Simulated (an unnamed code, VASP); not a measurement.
# YVO4 (Wakefieldite-(Y)) in two plane-wave programs, part 2 of 2

One calculation is typed for both programs; each brings its own data sets. How far apart do they land? The cell is taken from a series of runs on this material, whose earlier steps may have relaxed, scaled, displaced or heated it; both programs get it as it stands.

VASP 6.6.1 and the unnamed code.

So far: Starting point; the unnamed code: relaxation of cell and atoms, PBEsol, DFT+U; VASP: relaxation of cell and atoms, PBEsol, DFT+U.

### Step 3. VASP: relaxation of cell and atoms, PBEsol, DFT+U (continued)

Level of this step: PBEsol, DFT+U (V d 3.25 eV), no spin polarisation; plane waves and PAW (Y_sv, V_sv, O) (VASP).

Numbers of over 12 decimals in the logs are rounded to 6 here.

From OUTCAR (step 3):

```text
ion  position               nearest neighbor table
   1  0.750  0.250  0.500-   7 2.30  12 2.30  10 2.30   5 2.30  11 2.43   6 2.43   8 2.43   9 2.43
                             4 3.14   4 3.14   2 3.89   2 3.89   2 3.89   2 3.89
   2  0.000  0.000  0.000-   6 2.30  11 2.30   9 2.30   8 2.30   7 2.43  12 2.43   5 2.43  10 2.43
                             3 3.14   3 3.14   1 3.89   1 3.89   1 3.89   1 3.89
   3  0.500  0.500  0.000-   5 1.71  10 1.71   7 1.71  12 1.71   2 3.14   2 3.14
   4  0.250  0.750  0.500-   8 1.71   9 1.71   6 1.71  11 1.71   1 3.14   1 3.14
   5  0.510  0.326  0.184-   3 1.71   1 2.30   2 2.43
   6  0.076  0.392  0.316-   4 1.71   2 2.30   1 2.43
   7  0.142  0.326  0.816-   3 1.71   1 2.30   2 2.43
   8  0.076  0.760  0.684-   4 1.71   2 2.30   1 2.43
   9  0.240  0.924  0.316-   4 1.71   2 2.30   1 2.43
  10  0.674  0.490  0.816-   3 1.71   1 2.30   2 2.43
  11  0.608  0.924  0.684-   4 1.71   2 2.30   1 2.43
  12  0.674  0.858  0.184-   3 1.71   1 2.30   2 2.43

  LATTYP: Found a body centered tetragonal cell.
 ALAT       =     7.1183000000
 C/A-ratio  =     0.8835396092

 Subroutine GETGRP returns: Found 16 space group operations
 (whereof  8 operations were pure point group operations)

The static configuration has the point symmetry D_2d.
 The point group associated with its full space group is D_4h.

 Found     30 irreducible k-points:

   k-points           NKPTS =     30   k-points in BZ     NKDIM =     30   number of bands    NBANDS=     60

   dimension x,y,z NGX =    48 NGY =   48 NGZ =   48
   dimension x,y,z NGXF=    96 NGYF=   96 NGZF=   96

   ENCUT  =  600.0 eV  44.10 Ry    6.64 a.u.  11.85 11.85 11.85*2*pi/ulx,y,z

   NELECT =      96.0000    total number of electrons

 k-points in reciprocal lattice and weights: Automatic mesh
   0.00000000  0.00000000  0.00000000       0.005
   0.16666667  0.00000000  0.00000000       0.037
   0.33333333  0.00000000  0.00000000       0.037
   0.50000000  0.00000000 -0.00000000       0.019
   0.16666667  0.16666667 -0.00000000       0.037
   0.33333333  0.16666667 -0.00000000       0.074
   0.50000000  0.16666667 -0.00000000       0.074
  -0.33333333  0.16666667  0.00000000       0.074
  -0.16666667  0.16666667  0.00000000       0.019
[...]
-0.33333333 -0.33333333  0.33333333       0.009
   0.50000000  0.50000000  0.50000000       0.005

atom =   3  type =  2  l = 2

 onsite density matrix

spin component  1

  0.2380 -0.0000  0.0000 -0.0000  0.0000
 -0.0000  0.3975 -0.0000  0.0000  0.0000
  0.0000 -0.0000  0.2326  0.0000  0.0000
 -0.0000  0.0000  0.0000  0.3975 -0.0000
  0.0000  0.0000  0.0000 -0.0000  0.3585

spin component  2

 occupancies and eigenvectors

  o =  0.2326  v =  0.0000 -0.0000 -1.0000  0.0000  0.0000  0.0000  0.0000  0.0000  0.0000  0.0000      0.0000  0.0000  0.0000  0.0000  0.0000  0.0000  0.0000  0.0000  0.0000  0.0000
  o =  0.2326  v =  0.0000  0.0000  0.0000  0.0000  0.0000  0.0000 -0.0000 -1.0000  0.0000  0.0000      0.0000  0.0000  0.0000  0.0000  0.0000  0.0000  0.0000  0.0000  0.0000  0.0000
  o =  0.2380  v =  1.0000  0.0000  0.0000  0.0000  0.0000  0.0000  0.0000  0.0000  0.0000  0.0000      0.0000  0.0000  0.0000  0.0000  0.0000  0.0000  0.0000  0.0000  0.0000  0.0000
  o =  0.2380  v =  0.0000  0.0000  0.0000  0.0000  0.0000  1.0000  0.0000  0.0000  0.0000  0.0000      0.0000  0.0000  0.0000  0.0000  0.0000  0.0000  0.0000  0.0000  0.0000  0.0000
  o =  0.3585  v =  0.0000 -0.0000  0.0000 -0.0000  1.0000  0.0000  0.0000  0.0000  0.0000  0.0000      0.0000  0.0000  0.0000  0.0000  0.0000  0.0000  0.0000  0.0000  0.0000  0.0000
  o =  0.3585  v =  0.0000  0.0000  0.0000  0.0000  0.0000  0.0000 -0.0000  0.0000 -0.0000  1.0000      0.0000  0.0000  0.0000  0.0000  0.0000  0.0000  0.0000  0.0000  0.0000  0.0000
  o =  0.3975  v =  0.0000  0.0000  0.0000  0.0000  0.0000  0.0000 -0.4668 -0.0000 -0.8843 -0.0000      0.0000  0.0000  0.0000  0.0000  0.0000  0.0000  0.0000  0.0000  0.0000  0.0000
  o =  0.3975  v =  0.0000 -0.4668 -0.0000 -0.8843 -0.0000  0.0000  0.0000  0.0000  0.0000  0.0000      0.0000  0.0000  0.0000  0.0000  0.0000  0.0000  0.0000  0.0000  0.0000  0.0000
  o =  0.3975  v =  0.0000  0.8843 -0.0000 -0.4668  0.0000  0.0000  0.0000  0.0000  0.0000  0.0000      0.0000  0.0000  0.0000  0.0000  0.0000  0.0000  0.0000  0.0000  0.0000  0.0000
  o =  0.3975  v =  0.0000  0.0000  0.0000  0.0000  0.0000  0.0000  0.8843 -0.0000 -0.4668  0.0000      0.0000  0.0000  0.0000  0.0000  0.0000  0.0000  0.0000  0.0000  0.0000  0.0000

atom =   4  type =  2  l = 2

 onsite density matrix

spin component  1

  0.2380 -0.0000  0.0000 -0.0000  0.0000
 -0.0000  0.3975  0.0000  0.0000 -0.0000
  0.0000  0.0000  0.2326 -0.0000 -0.0000
 -0.0000  0.0000 -0.0000  0.3975 -0.0000
  0.0000 -0.0000 -0.0000 -0.0000  0.3585

spin component  2

 occupancies and eigenvectors

  o =  0.2326  v =  0.0000  0.0000  1.0000  0.0000  0.0000  0.0000  0.0000  0.0000  0.0000  0.0000      0.0000  0.0000  0.0000  0.0000  0.0000  0.0000  0.0000  0.0000  0.0000  0.0000
  o =  0.2326  v =  0.0000  0.0000  0.0000  0.0000  0.0000  0.0000  0.0000  1.0000  0.0000  0.0000      0.0000  0.0000  0.0000  0.0000  0.0000  0.0000  0.0000  0.0000  0.0000  0.0000
  o =  0.2380  v =  1.0000  0.0000  0.0000  0.0000  0.0000  0.0000  0.0000  0.0000  0.0000  0.0000      0.0000  0.0000  0.0000  0.0000  0.0000  0.0000  0.0000  0.0000  0.0000  0.0000
  o =  0.2380  v =  0.0000  0.0000  0.0000  0.0000  0.0000  1.0000  0.0000  0.0000  0.0000  0.0000      0.0000  0.0000  0.0000  0.0000  0.0000  0.0000  0.0000  0.0000  0.0000  0.0000
  o =  0.3585  v =  0.0000  0.0000  0.0000 -0.0000 -1.0000  0.0000  0.0000  0.0000  0.0000  0.0000      0.0000  0.0000  0.0000  0.0000  0.0000  0.0000  0.0000  0.0000  0.0000  0.0000
  o =  0.3585  v =  0.0000  0.0000  0.0000  0.0000  0.0000  0.0000  0.0000  0.0000 -0.0000 -1.0000      0.0000  0.0000  0.0000  0.0000  0.0000  0.0000  0.0000  0.0000  0.0000  0.0000
  o =  0.3975  v =  0.0000  0.0000  0.0000  0.0000  0.0000  0.0000  0.0414  0.0000 -0.9991  0.0000      0.0000  0.0000  0.0000  0.0000  0.0000  0.0000  0.0000  0.0000  0.0000  0.0000
  o =  0.3975  v =  0.0000  0.0414  0.0000 -0.9991  0.0000  0.0000  0.0000  0.0000  0.0000  0.0000      0.0000  0.0000  0.0000  0.0000  0.0000  0.0000  0.0000  0.0000  0.0000  0.0000
  o =  0.3975  v =  0.0000  0.9991 -0.0000  0.0414  0.0000  0.0000  0.0000  0.0000  0.0000  0.0000      0.0000  0.0000  0.0000  0.0000  0.0000  0.0000  0.0000  0.0000  0.0000  0.0000
  o =  0.3975  v =  0.0000  0.0000  0.0000  0.0000  0.0000  0.0000  0.9991 -0.0000  0.0414  0.0000      0.0000  0.0000  0.0000  0.0000  0.0000  0.0000  0.0000  0.0000  0.0000  0.0000

 average (electrostatic) potential at core
       1 -36.0356       2 -36.0356       3 -78.8886       4 -78.8886       5 -72.0065
       6 -72.0065       7 -72.0065       8 -72.0065       9 -72.0065      10 -72.0065
      11 -72.0065      12 -72.0065

 E-fermi :   2.8781

 k-point     1 :       0.0000    0.0000    0.0000
  band No.  band energies     occupation
    ...
     44       0.9286      2.00000
     45       0.9286      2.00000
     46       0.9470      2.00000
     47       0.9470      2.00000
     48       1.3347      2.00000
     49       4.4214      0.00000
     50       5.1575      0.00000
     51       5.3236      0.00000
     52       5.3547      0.00000
     53       5.3759      0.00000
    ...

 k-point     2 :       0.1667    0.0000    0.0000
  band No.  band energies     occupation
    ...
     44       0.6987      2.00000
     45       0.8485      2.00000
     46       1.0008      2.00000
     47       1.0570      2.00000
     48       1.3111      2.00000
     49       4.5800      0.00000
     50       5.1691      0.00000
     51       5.3083      0.00000
     52       5.3451      0.00000
     53       5.5279      0.00000
    ...

 k-point     3 :       0.3333    0.0000    0.0000
  band No.  band energies     occupation
    ...
     44       0.3961      2.00000
     45       0.6888      2.00000
     46       0.7858      2.00000
     47       1.1151      2.00000
     48       1.2596      2.00000
     49       4.9234      0.00000
     50       5.2097      0.00000
     51       5.2826      0.00000
     52       5.3172      0.00000
     53       5.8058      0.00000
    ...

 k-point     4 :       0.5000    0.0000   -0.0000
  band No.  band energies     occupation
    ...
     44       0.2714      2.00000
     45       0.4622      2.00000
     46       0.5654      2.00000
     47       1.1827      2.00000
     48       1.1953      2.00000
     49       5.1504      0.00000
     50       5.2310      0.00000
     51       5.2633      0.00000
     52       5.2786      0.00000
     53       5.7292      0.00000
    ...

 k-point     5 :       0.1667    0.1667   -0.0000
  band No.  band energies     occupation
    ...
     44       0.4753      2.00000
     45       0.7146      2.00000
     46       1.0470      2.00000
     47       1.0568      2.00000
     48       1.2740      2.00000
     49       4.8661      0.00000
     50       5.2207      0.00000
     51       5.2761      0.00000
     52       5.3004      0.00000
     53       5.8148      0.00000
    ...

 k-point     6 :       0.3333    0.1667   -0.0000
  band No.  band energies     occupation
    ...
     44       0.2631      2.00000
     45       0.6169      2.00000
     46       0.7601      2.00000
     47       1.0725      2.00000
     48       1.1793      2.00000
     49       5.1659      0.00000
     50       5.2350      0.00000
     51       5.2582      0.00000
     52       5.2753      0.00000
     53       5.7285      0.00000
    ...

  Total        0.0061848      0.0061848     -0.0203588      0.0000000     -0.0000000      0.0000000
  in kB        0.0624300      0.0624300     -0.2055048      0.0000000     -0.0000000      0.0000000
  external PRESSURE =      -0.0268816 kB  Pullay stress =       0.0000000 kB

  energy-cutoff  :      600.00
  volume of cell :      158.72
      direct lattice vectors                 reciprocal lattice vectors
    -3.556628069  3.556628069  3.136929185     0.000000000  0.140582594  0.159391548
     3.556628069 -3.556628069  3.136929185     0.140582594  0.000000000  0.159391548
     3.556628069  3.556628069 -3.136929185     0.140582594  0.140582594  0.000000000

 POSITION                                       TOTAL-FORCE (eV/Angst)
 -----------------------------------------------------------------------------------
     -0.00000      3.55663      1.56846         0.000000     -0.000000     -0.000000
      0.00000      7.11326      0.00000         0.000000     -0.000000     -0.000000
      3.55663      3.55663      0.00000         0.000000     -0.000000     -0.000000
      3.55663     -0.00000      1.56846         0.000000     -0.000000     -0.000000
     -0.00000      1.31801      2.03045         0.000000     -0.000488      0.000629
      2.23862      0.00000      0.46198         0.000488     -0.000000      0.000629
      3.55663      2.23862     -1.10648        -0.000000      0.000488      0.000629
      4.87464     -0.00000      0.46198        -0.000488     -0.000000      0.000629
      3.55663     -1.31801      2.67495         0.000000      0.000488     -0.000629
      2.23862      3.55663      1.10648         0.000488     -0.000000     -0.000629
      3.55663      1.31801      2.67495         0.000000     -0.000488     -0.000629
      1.31801     -0.00000      4.24341        -0.000488      0.000000     -0.000629
 -----------------------------------------------------------------------------------
    total drift:                               -0.000000     -0.000000      0.000000

  FREE ENERGIE OF THE ION-ELECTRON SYSTEM (eV)
  ---------------------------------------------------
  free  energy   TOTEN  =      -104.5324458961 eV

  energy  without entropy=     -104.5324458961  energy(sigma->0) =     -104.53244590

 reached required accuracy - stopping structural energy minimisation

 total charge
# of ion       s       p       d       f       tot
--------------------------------------------------
    1        2.155   6.441   0.929   0.143   9.668
    2        2.155   6.441   0.929   0.143   9.668
    3        2.420   6.464   3.197   0.000  12.080
    4        2.420   6.464   3.197   0.000  12.080
    5        1.569   3.458   0.000   0.000   5.026
    6        1.569   3.458   0.000   0.000   5.026
    7        1.569   3.458   0.000   0.000   5.026
    8        1.569   3.458   0.000   0.000   5.026
    9        1.569   3.458   0.000   0.000   5.026
   10        1.569   3.458   0.000   0.000   5.026
   11        1.569   3.458   0.000   0.000   5.026
   12        1.569   3.458   0.000   0.000   5.026
--------------------------------------------------
tot         21.698  53.472   8.252   0.285  83.708
```

CONTCAR:

```
YVO4
   1.00000000000000
    -3.5566280686842444    3.5566280686842444    3.1369291853161876
     3.5566280686842444   -3.5566280686842444    3.1369291853161876
     3.5566280686842444    3.5566280686842444   -3.1369291853161876
  Y               V               O
     2     2     8
Direct
     0.7500000000000000    0.2500000000000000    0.5000000000000000
     1.0000000000000000    0.0000000000000000    1.0000000000000000
     0.5000000000000000    0.5000000000000000    1.0000000000000000
     0.2500000000000000    0.7500000000000000    0.5000000000000000
     0.5089255339111559    0.3236360496875335    0.1852894842236224
     0.0736360496875335    0.3883465654639040    0.3147105157763776
     0.1383465654639040    0.3236360496875335    0.8147105157763778
     0.0736360496875335    0.7589255339111559    0.6852894842236222
     0.2410744660888441    0.9263639503124665    0.3147105157763776
     0.6763639503124665    0.4910744660888442    0.8147105157763778
     0.6116534345360960    0.9263639503124665    0.6852894842236222
     0.6763639503124665    0.8616534345360960    0.1852894842236224
```

This run has no spin polarisation, so a moment on V, if there is one, isn't seen. The run keeps the 16 symmetry operations of its start, so it cannot find a distortion of lower symmetry.

### Step 4. Side by side

Known differences besides the potentials themselves: U acts on the PAW sphere in VASP and on atomic orbitals in the unnamed code, so only states and trends compare; the cutoff is 420 eV in the unnamed code and 600 eV in VASP; the unnamed code makes its cores anew for this functional, VASP keeps those of its PBE data sets. Total energies have different zeros and are not compared.

Both answers:

```
                                         quantity  unnamed   VASP  difference
                                      volume (Å³)  157.90  158.72     -0.52 %
edge a after relaxation, in the typed setting (Å)   5.918   5.928     -0.16 %
```

### Step 5. What came out

```yaml
difference_in_volume_relaxation_of_cell_and_atoms_pbesol_dft_u: -0.52 %
```

In words: The difference in volume is -0.52 % (relaxation of cell and atoms, PBEsol, DFT+U). How closely two codes agree says nothing of how well the functional describes the real material.

What the underlying runs cost (cell relaxation, PBEsol+U, YVO4, 12 atoms, k-mesh 6×6×6), on shared hosts:

| program | cutoff | hardware | wall time |
| --- | --- | --- | --- |
| VASP | 600 eV | 2 MPI ranks of Intel Xeon Platinum 8488C (Sapphire Rapids) | not given |
| unnamed code | 420 eV | 1 × NVIDIA GB200 (shared by up to 2 runs) with 16 threads of Arm Neoverse V2 | 6.3 s |

[Lines on the potential files, build, host, timing and source positions are cut from VASP's logs without a mark.]

[Logs are printed without paths, hosts, clocks, repeated set-up lines and the standing remarks that a program may print on its own settings, such as how far it seeks lower states.]

[Hosts, paths, dates, database ids (printed as entryN), source tags and the programs' standing remarks are cut or masked in the printed files.]

[VASP runs that did not converge can be left out without a line of their own.]
